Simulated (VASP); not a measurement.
# LiGa3 (Pm-3m) in VASP: further runs, part 2 of 2

VASP 6.6.1. The steps go on from the part before.

## Step 4: Single point, PBEsol

INCAR

```
  ALGO = Normal
  EDIFF = 1E-6
  ENCUT = 520
  GGA = PS
  ISIF = 2
  ISMEAR = 1
  LASPH = True
  LCHARG = True
  LELF = True
  LREAL = False
  LVHAR = True
  LWAVE = False
  NBANDS = 29
  NELM = 60
  PREC = Accurate
  SIGMA = 0.1
```

KPOINTS

```
k-points
0
Gamma
  6 6 6
```

POSCAR

```
LiGa3
1.0
    4.0715480000      0.0000000000      0.0000000000
    0.0000000000      4.0715480000      0.0000000000
    0.0000000000      0.0000000000      4.0715480000
Li Ga
1 3
Direct
    0.0000000000      0.0000000000      0.0000000000
    0.5000000000      0.0000000000      0.5000000000
    0.0000000000      0.5000000000      0.5000000000
    0.5000000000      0.5000000000      0.0000000000
```

Command:

```sh
$ cat potpaw_PBE.64/Li_sv/POTCAR potpaw_PBE.64/Ga_d/POTCAR > POTCAR
$ mpirun -np 1 vasp_std > vasp.out
```

Run time: 38 s. Hardware: 1 thread of Intel Xeon 8259CL, shared host; peak memory 0.18 GiB.

Results (log left out):

| Quantity | Value |
| --- | --- |
| Free energy | -12.6779 eV |
| Band gap on the k mesh | zero (bands 21 and 22 overlap by 5.56 eV) |

Levels at points of the mesh, in eV from the Fermi level:
| k point | band 18 | band 19 | band 20 | band 21 | band 22 | band 23 | band 24 | band 25 |
| --- | --- | --- | --- | --- | --- | --- | --- | --- |
| (0.00, 0.00, 0.00) | -2.01 | -2.01 | -2.01 | -1.87 | -1.87 | 3.07 | 5.74 | 5.74 |
| (0.50, 0.00, 0.00) | -7.63 | -0.82 | -0.09 | -0.09 | 1.18 | 1.18 | 1.90 | 2.38 |
| (0.50, 0.50, 0.00) | -6.50 | -6.50 | -3.56 | 2.29 | 2.40 | 2.54 | 2.54 | 3.30 |
| (0.50, 0.50, 0.50) | -4.87 | -4.87 | -4.42 | -3.27 | -3.27 | -3.27 | 2.35 | 10.93 |

## Step 5: Single point, PBEsol

INCAR

```
SYSTEM = LiGa3
  PREC = Accurate
  ENCUT = 520
  EDIFF = 1E-7
  ISMEAR = 1
  SIGMA = 0.05
  LREAL = .FALSE.
  LASPH = .TRUE.
  NELM = 100
  ALGO = Normal
  ISIF = 2
  LWAVE = .FALSE.
  LCHARG = .TRUE.
  GGA = PS
  LELF = .TRUE.
  LVHAR = .TRUE.
  NBANDS = 29
```

KPOINTS

```
regular mesh
0
G
  6 6 6
  0 0 0
```

POSCAR is that of step 4.

Command:

```sh
$ cat potpaw_PBE.64/Li_sv/POTCAR potpaw_PBE.64/Ga_d/POTCAR > POTCAR
$ mpirun -np 1 vasp_std > vasp.out
```

It took 60 s on 1 thread of Intel Xeon 8259CL, shared host; peak memory 0.18 GiB.

It converged, with:

```yaml
Free_energy: -12.6755 eV
Band_gap_on_the_k_mesh: zero (bands 21 and 22 overlap by 5.56 eV)
```

Levels at points of the mesh, in eV from the Fermi level:
| k point | band 18 | band 19 | band 20 | band 21 | band 22 | band 23 | band 24 | band 25 |
| --- | --- | --- | --- | --- | --- | --- | --- | --- |
| (0.00, 0.00, 0.00) | -2.00 | -2.00 | -2.00 | -1.86 | -1.86 | 3.09 | 5.76 | 5.76 |
| (0.50, 0.00, 0.00) | -7.62 | -0.81 | -0.08 | -0.08 | 1.19 | 1.19 | 1.91 | 2.39 |
| (0.50, 0.50, 0.00) | -6.49 | -6.49 | -3.55 | 2.30 | 2.42 | 2.55 | 2.55 | 3.32 |
| (0.50, 0.50, 0.50) | -4.86 | -4.86 | -4.41 | -3.26 | -3.26 | -3.26 | 2.36 | 10.94 |

## Step 6: Single point, PBEsol

INCAR

```
SYSTEM = LiGa3
PREC = Accurate ; ENCUT = 520
EDIFF = 1E-6 ; ISMEAR = 1
SIGMA = 0.025 ; LREAL = .FALSE.
LASPH = .TRUE. ; NELM = 80
ALGO = Normal ; ISIF = 2
LWAVE = .FALSE. ; LCHARG = .FALSE.
GGA = PS ; NBANDS = 29
```

KPOINTS

```
Automatic mesh
0
G
  6 6 6
  0 0 0
```

POSCAR is that of step 5.

Potentials or basis: VASP PAW PBE potentials, release 64 (Li_sv, Ga_d).

Command:

```sh
$ cat potpaw_PBE.64/Li_sv/POTCAR potpaw_PBE.64/Ga_d/POTCAR > POTCAR
$ mpirun -np 1 vasp_std > vasp.out
```

Run time: 73 s. Hardware: 1 thread of Intel Xeon 8259CL, shared host; peak memory 0.18 GiB.

The run converged. Its results:

| Item | Value |
| --- | --- |
| Free energy | -12.6742 eV |
| Band gap on the k mesh | zero (bands 21 and 22 overlap by 5.56 eV) |

Levels at points of the mesh, in eV from the Fermi level:
| k point | band 17 | band 18 | band 19 | band 20 | band 21 | band 22 | band 23 | band 24 | band 25 | band 26 |
| --- | --- | --- | --- | --- | --- | --- | --- | --- | --- | --- |
| (0.00, 0.00, 0.00) | -10.65 | -2.00 | -2.00 | -2.00 | -1.85 | -1.85 | 3.09 | 5.76 | 5.76 | 5.76 |
| (0.50, 0.00, 0.00) | -9.09 | -7.61 | -0.81 | -0.08 | -0.08 | 1.20 | 1.20 | 1.91 | 2.39 | 3.67 |
| (0.50, 0.50, 0.00) | -7.06 | -6.49 | -6.49 | -3.54 | 2.31 | 2.42 | 2.56 | 2.56 | 3.32 | 3.32 |
| (0.50, 0.50, 0.50) | -4.85 | -4.85 | -4.85 | -4.40 | -3.25 | -3.25 | -3.25 | 2.36 | 10.95 | 10.95 |

## Step 7: The runs side by side

```tsv
smearing	gap on the mesh (eV)
methfessel-paxton 0.25 eV	none
methfessel-paxton 0.15 eV	none
methfessel-paxton 0.1 eV	none
methfessel-paxton 0.05 eV	none
methfessel-paxton 0.025 eV	none
```

Alike in all rows: task single point; level PBEsol; potentials or basis VASP PAW PBE potentials, release 64 (Li_sv, Ga_d); no spin polarisation; cell as given; k mesh 6 × 6 × 6; cutoff (eV) 520.

Total energies depend on the potentials used, so only differences within one code and one set of settings carry meaning.
